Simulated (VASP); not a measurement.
# ZrBeB (P-6m2) in VASP: a series of runs

The runs below take ZrBeB through single point, with r2SCAN.

Everything below comes from runs of VASP 6.6.1. Logs are shortened: lines on timing, memory, paths and dates and some standing lists are left out, and cuts for length are marked.

## Step 1: The cell of the first run

It takes space group P-6m2 (No. 187, hexagonal). Conventional cell: a = 3.413 Å, b = 3.413 Å, c = 3.496 Å, α = 90.00°, β = 90.00°, γ = 120.00°. Within 3.5 Å of Zr (site symmetry -6m2) lie 6 Be at 2.63 Å and 6 B at 2.63 Å and 8 Zr at 3.41 to 3.50 Å. Be (site symmetry -6m2) has 3 B at 1.97 Å and 6 Zr at 2.63 Å within 2.7 Å. B (site symmetry -6m2) has 3 Be at 1.97 Å and 6 Zr at 2.63 Å within 2.7 Å.

## Step 2: Single point, r2SCAN

Input file POSCAR:

```
ZrBeB
1.0
    3.4132670000      0.0000000000      0.0000000000
   -1.7066340000      2.9559760000      0.0000000000
    0.0000000000      0.0000000000      3.4960230000
Zr Be B
1 1 1
Direct
    0.0000000000      0.0000000000      0.0000000000
    0.3333333333      0.6666666667      0.5000000000
    0.6666666667      0.3333333333      0.5000000000
```

Input file INCAR.step1:

```
SYSTEM = ZrBeB
ALGO = Normal
EDIFF = 1E-4
ENCUT = 520
GGA = PE
ISMEAR = -1
LASPH = .TRUE.
LCHARG = .FALSE.
LREAL = .FALSE.
LWAVE = .TRUE.
NBANDS = 16
NELM = 60
PREC = Accurate
SIGMA = 0.05
```

Input file INCAR.step2:

```
SYSTEM = ZrBeB
ALGO = Normal
EDIFF = 1E-6
ENCUT = 520
ISIF = 2
ISMEAR = -1
ISTART = 1
LASPH = .TRUE.
LCHARG = .TRUE.
LELF = .TRUE.
LMIXTAU = .TRUE.
LREAL = .FALSE.
LVHAR = .TRUE.
LWAVE = .FALSE.
METAGGA = R2SCAN
NBANDS = 16
NELM = 60
PREC = Accurate
SIGMA = 0.05
```

Input file KPOINTS:

```
k-points
0
G
  7 7 6
  0 0 0
```

Potentials or basis: VASP PAW PBE potentials, release 64 (Zr_sv, Be, B).

The run is started by

```sh
> cat potpaw_PBE.64/Zr_sv/POTCAR potpaw_PBE.64/Be/POTCAR potpaw_PBE.64/B/POTCAR > POTCAR
> cp INCAR.step1 INCAR
> mpirun -np 1 vasp_std > vasp.out
> cp INCAR.step2 INCAR
> mpirun -np 1 vasp_std > vasp.out
```

OUTCAR:

```text
SYSTEM = ZrBeB
   EDIFF = 1E-6
   ENCUT = 520
   ISIF = 2
   ISMEAR = -1
   ISTART = 1
   LASPH = .TRUE.
   LREAL = .FALSE.
   METAGGA = R2SCAN
   NELM = 60
   PREC = Accurate

 ion  position               nearest neighbor table
   1  0.000  0.000  0.000-   3 2.63   3 2.63   2 2.63   2 2.63   3 2.63   3 2.63   2 2.63   2 2.63
                             2 2.63   3 2.63   2 2.63   3 2.63
   2  0.333  0.667  0.500-   3 1.97   3 1.97   3 1.97   1 2.63   1 2.63   1 2.63   1 2.63   1 2.63
                             1 2.63
   3  0.667  0.333  0.500-   2 1.97   2 1.97   2 1.97   1 2.63   1 2.63   1 2.63   1 2.63   1 2.63
                             1 2.63

  LATTYP: Found a hexagonal cell.
 ALAT       =     3.4132670000
 C/A-ratio  =     1.0242453931

  Lattice vectors:

 A1 = (   3.4132670000,   0.0000000000,   0.0000000000)
 A2 = (  -1.7066340000,   2.9559760000,   0.0000000000)
 A3 = (   0.0000000000,   0.0000000000,   3.4960230000)

Analysis of symmetry for initial positions (statically):
=====================================================================
 Subroutine PRICEL returns:
 Original cell was already a primitive cell.

 Routine SETGRP: Setting up the symmetry group for a
 hexagonal supercell.

 Subroutine GETGRP returns: Found 12 space group operations
 (whereof 12 operations were pure point group operations)
 out of a pool of 24 trial point group operations.

The static configuration has the point symmetry D_3h.

Analysis of symmetry for dynamics (positions and initial velocities):
=====================================================================
 Subroutine PRICEL returns:
 Original cell was already a primitive cell.

 Routine SETGRP: Setting up the symmetry group for a
 hexagonal supercell.

 Subroutine GETGRP returns: Found 12 space group operations
 (whereof 12 operations were pure point group operations)
 out of a pool of 24 trial point group operations.

The dynamic configuration has the point symmetry D_3h.

 Subroutine INISYM returns: Found 12 space group operations
 (whereof 12 operations are pure point group operations),
 and found     1 'primitive' translations

----------------------------------------------------------------------------------------

                                     Primitive cell

  volume of cell :      35.2732

  direct lattice vectors                    reciprocal lattice vectors
     3.413267000  0.000000000  0.000000000     0.292974444  0.169148920  0.000000000
    -1.706634000  2.955976000  0.000000000     0.000000000  0.338297740  0.000000000
     0.000000000  0.000000000  3.496023000     0.000000000  0.000000000  0.286039308

  length of vectors
     3.413267000  3.413267309  3.496023000     0.338297771  0.338297740  0.286039308

  position of ions in fractional coordinates (direct lattice)
     0.000000000  0.000000000  0.000000000
     0.333333333  0.666666667  0.500000000
     0.666666667  0.333333333  0.500000000

  ion indices of the primitive-cell ions
   primitive index   ion index
                 1           1
                 2           2
                 3           3

----------------------------------------------------------------------------------------

 KPOINTS: k-points

Automatic generation of k-mesh.
 Grid dimensions read from file:
 generate k-points for:    7    7    6

 Generating k-lattice:

  Cartesian coordinates                     Fractional coordinates (reciprocal lattice)
     0.041853492  0.024164131  0.000000000     0.142857143 -0.000000000  0.000000000
     0.000000000  0.048328249  0.000000000     0.000000000  0.142857143  0.000000000
     0.000000000  0.000000000  0.047673218     0.000000000  0.000000000  0.166666667

  Length of vectors
     0.048328253  0.048328249  0.047673218

  Shift w.r.t. Gamma in fractional coordinates (k-lattice)
     0.000000000  0.000000000  0.000000000

 Subroutine IBZKPT returns following result:
 ===========================================

 Found     32 irreducible k-points:

 Following reciprocal coordinates:
            Coordinates               Weight
  0.000000  0.000000  0.000000      1.000000
  0.142857 -0.000000  0.000000      6.000000
  0.285714  0.000000  0.000000      6.000000
  0.428571 -0.000000  0.000000      6.000000
  0.142857  0.142857  0.000000      6.000000
  0.285714  0.142857  0.000000     12.000000
[... 16 lines left out ...]
  0.428571  0.142857  0.333333     12.000000
  0.285714  0.285714  0.333333     12.000000
 [... further k-points ...]
   k-points           NKPTS =     32   k-points in BZ     NKDIM =     32   number of bands    NBANDS=     16
   number of dos      NEDOS =    301   number of ions     NIONS =      3
   total plane-waves  NPLWV =  21952
   dimension x,y,z NGX =    28 NGY =   28 NGZ =   28
   dimension x,y,z NGXF=    56 NGYF=   56 NGZF=   56
   ions per type =               1   1   1
   NGX,Y,Z   is equivalent  to a cutoff of  13.64, 13.64, 13.31 a.u.
   NGXF,Y,Z  is equivalent  to a cutoff of  27.28, 27.28, 26.63 a.u.
 SYSTEM =  ZrBeB
   PREC   = accura    normal or accurate (medium, high low for compatibility)
   ISTART =      1    job   : 0-new  1-cont  2-samecut
   ICHARG =      0    charge: 1-file 2-atom 10-const
   ISPIN  =      1    spin polarized calculation?
   LNONCOLLINEAR =      F non collinear calculations
   LSORBIT =      F    spin-orbit coupling
   LASPH  =      T    aspherical Exc in radial PAW
   ENCUT  =  520.0 eV  38.22 Ry    6.18 a.u.   6.35  6.35  6.50*2*pi/ulx,y,z
   NELM   =     60;   NELMIN=  2; NELMDL=  0     # of ELM steps
   EDIFF  = 0.1E-05   stopping-criterion for ELM
   LREAL  =      F    real-space projection
   EDIFFG = 0.1E-04   stopping-criterion for IOM
   NSW    =      0    number of steps for IOM
   IBRION =     -1    ionic relax: 0-MD 1-quasi-New 2-CG
   NFREE  =      0    steps in history (QN), initial steepest desc. (CG)
   ISIF   =      2    stress and relaxation
   ISYM   =      2    0-nonsym 1-usesym 2-fastsym
   POTIM  = 0.5000    time-step for ionic-motion
   TEBEG  =    0.0;   TEEND  =   0.0 temperature during run
   PSTRESS=    0.0 pullay stress
   NELECT =      17.0000    total number of electrons
   NUPDOWN=      -1.0000    fix difference up-down
   EMIN   =  10.00;   EMAX   =-10.00  energy-range for DOS
   EFERMI =   0.00;   METHOD = LEGACY
   ISMEAR =    -1;   SIGMA  =   0.05  broadening in eV -4-tet -1-fermi 0-gaus
   EFERMI_NEDOS =   21; number of points for ismear=-14 and -15
   IALGO  =     38    algorithm
   IMIX   =      4    mixing-type and parameters
     AMIX     =   0.40;   BMIX     =  1.00
     AMIX_MAG =   1.60;   BMIX_MAG =  1.00
  volume/ion in A,a.u.               =      11.76        79.35
  Fermi-wavevector in a.u.,A,eV,Ry     =   1.283540  2.425538 22.415248  1.647474
  Thomas-Fermi vector in A             =   2.415787
   LORBIT       =      0    0 simple, 1 ext, 2 COOP (PROOUT), +10 PAW based schemes
   METAGGA = R2SCAN    functional components
   LHFCALC =     F    Hartree Fock is set to
   AEXX    =    0.0000 exact exchange contribution
   IVDW    =     0    specifies the selected vdW correction
   LEPSILON=     F    determine dielectric tensor
   LRPA    =     F    only Hartree local field effects (RPA)
 non-spin polarized calculation
  energy-cutoff  :      520.00
  volume of cell :       35.27
 maximum number of plane-waves:       973
 NGX is ok and might be reduce to    28
   NGX = 13   NGY = 13   NGZ = 13

 number of electron      17.0000000 magnetization

 Free energy of the ion-electron system (eV)
  ---------------------------------------------------
  ext. energy  EPLUGINS =         0.00000000
  ---------------------------------------------------
  free energy    TOTEN  =       -36.33817272 eV

  energy without entropy =      -36.32772015  energy(sigma->0) =      -36.33294643

 E-fermi :   7.8221     XC(G=0): -12.4142

 val. band max:        7.7878202721   @ k =   0.2857   0.0000   0.3333
 cond. band min:       7.8241632282   @ k =   0.1429   0.1429   0.5000
 fundamental gap:      0.0363429561
 Fermi energy:         7.8220960322

 k-point     1 :       0.0000    0.0000    0.0000
  band No.  band energies     occupation
      1     -41.6595      2.00000
      2     -18.9607      2.00000
      3     -18.7874      2.00000
      4     -18.7874      2.00000
      5      -1.9530      2.00000
      6       7.0394      2.00000
[... 8 lines left out ...]
     15      15.8256      0.00000
     16      15.8256      0.00000

 k-point     2 :       0.1429   -0.0000    0.0000
  band No.  band energies     occupation
      1     -41.6502      2.00000
      2     -18.9457      2.00000
      3     -18.8833      2.00000
      4     -18.8091      2.00000
      5      -1.5984      2.00000
      6       6.2341      2.00000
[... 8 lines left out ...]
     15      17.0831      0.00000
     16      17.4455      0.00000

 k-point     3 :       0.2857    0.0000    0.0000
  band No.  band energies     occupation
      1     -41.6291      2.00000
      2     -19.0928      2.00000
      3     -18.9118      2.00000
      4     -18.8577      2.00000
      5      -0.6447      2.00000
      6       4.6391      2.00000
[... 8 lines left out ...]
     15      17.5608      0.00000
     16      19.0896      0.00000

 k-point     4 :       0.4286   -0.0000    0.0000
  band No.  band energies     occupation
      1     -41.6120      2.00000
      2     -19.2553      2.00000
      3     -18.8962      2.00000
      4     -18.8845      2.00000
      5       0.5516      2.00000
      6       3.1397      2.00000
[... 8 lines left out ...]
     15      18.2369      0.00000
     16      19.0713      0.00000
[... 324 lines left out ...]
 k-point    22 :       0.2857    0.1429    0.3333
  band No.  band energies     occupation
      1     -41.6015      2.00000
      2     -19.1462      2.00000
      3     -19.1055      2.00000
      4     -18.9018      2.00000
      5       0.6225      2.00000
      6       4.1726      2.00000
[... 8 lines left out ...]
     15      18.3903      0.00000
     16      19.2926      0.00000

 k-point    23 :       0.4286    0.1429    0.3333
  band No.  band energies     occupation
      1     -41.5931      2.00000
      2     -19.2113      2.00000
      3     -19.0884      2.00000
      4     -18.9328      2.00000
      5       0.9662      2.00000
      6       3.5054      2.00000
[... 8 lines left out ...]
     15      18.3764      0.00000
     16      18.9358      0.00000

 k-point    24 :       0.2857    0.2857    0.3333
  band No.  band energies     occupation
      1     -41.5910      2.00000
      2     -19.1473      2.00000
      3     -19.0840      2.00000
      4     -19.0237      2.00000
      5       1.0773      2.00000
      6       3.5890      2.00000
[... 8 lines left out ...]
     15      17.5037      0.00000
     16      19.5926      0.00000

 [... further k-points ...]

------------------------ aborting loop because EDIFF is reached ----------------------------------------

  FORCE on cell =-STRESS in cart. coord.  units (eV):
  Direction    XX          YY          ZZ          XY          YZ          ZX
  --------------------------------------------------------------------------------------
  -------------------------------------------------------------------------------------
  Total        0.0919650      0.0919650     -0.2700542     -0.0000000     -0.0000000      0.0000000
  in kB        4.1772249      4.1772251    -12.2663723     -0.0000007     -0.0000000      0.0000000
  external PRESSURE =      -1.3039741 kB  Pullay stress =       0.0000000 kB

 VOLUME and BASIS-vectors are now :
 -----------------------------------------------------------------------------
  energy-cutoff  :      520.00
  volume of cell :       35.27
      direct lattice vectors                 reciprocal lattice vectors
     3.413267000  0.000000000  0.000000000     0.292974444  0.169148920  0.000000000
    -1.706634000  2.955976000  0.000000000     0.000000000  0.338297740  0.000000000
     0.000000000  0.000000000  3.496023000     0.000000000  0.000000000  0.286039308

 POSITION                                       TOTAL-FORCE (eV/Angst)
 -----------------------------------------------------------------------------------
      0.00000      0.00000      0.00000        -0.000000      0.000000      0.000000
     -0.00000      1.97065      1.74801        -0.000000      0.000000      0.000000
      1.70663      0.98533      1.74801         0.000000     -0.000000      0.000000
 -----------------------------------------------------------------------------------
    total drift:                                0.000000      0.000000      0.000000

  FREE ENERGIE OF THE ION-ELECTRON SYSTEM (eV)
  ---------------------------------------------------
  free  energy   TOTEN  =       -36.3381727160 eV

  energy  without entropy=      -36.3277201524  energy(sigma->0) =      -36.33294643
```

Run time: 51 s. Hardware: 1 thread of AMD EPYC 9R45 (Zen 5), shared host; peak memory 0.14 GiB.

What came out:

| Quantity | Value |
| --- | --- |
| Free energy | -36.3382 eV |
| Pressure | -0.1 GPa |
| Band gap on the k mesh | zero (an odd number of electrons rules out a gap without spin polarisation) |

Stress tensor (GPa, compression positive):
```
 0.42  0.00  0.00
 0.00  0.42  0.00
 0.00  0.00 -1.23
```

Levels at points of the mesh, in eV from the Fermi level:
```tsv
k point	band 6	band 7	band 8	band 9	band 10	band 11
(0.00, 0.00, 0.00)	-0.78	-0.75	-0.75	0.63	4.31	4.31
(0.00, 0.00, 0.50)	-5.12	0.95	0.95	1.97	1.97	2.39
```

Caveat: the PAW data sets were made with another functional, which shifts forces and pressure a little.

(Continued in part 2 of 2.)
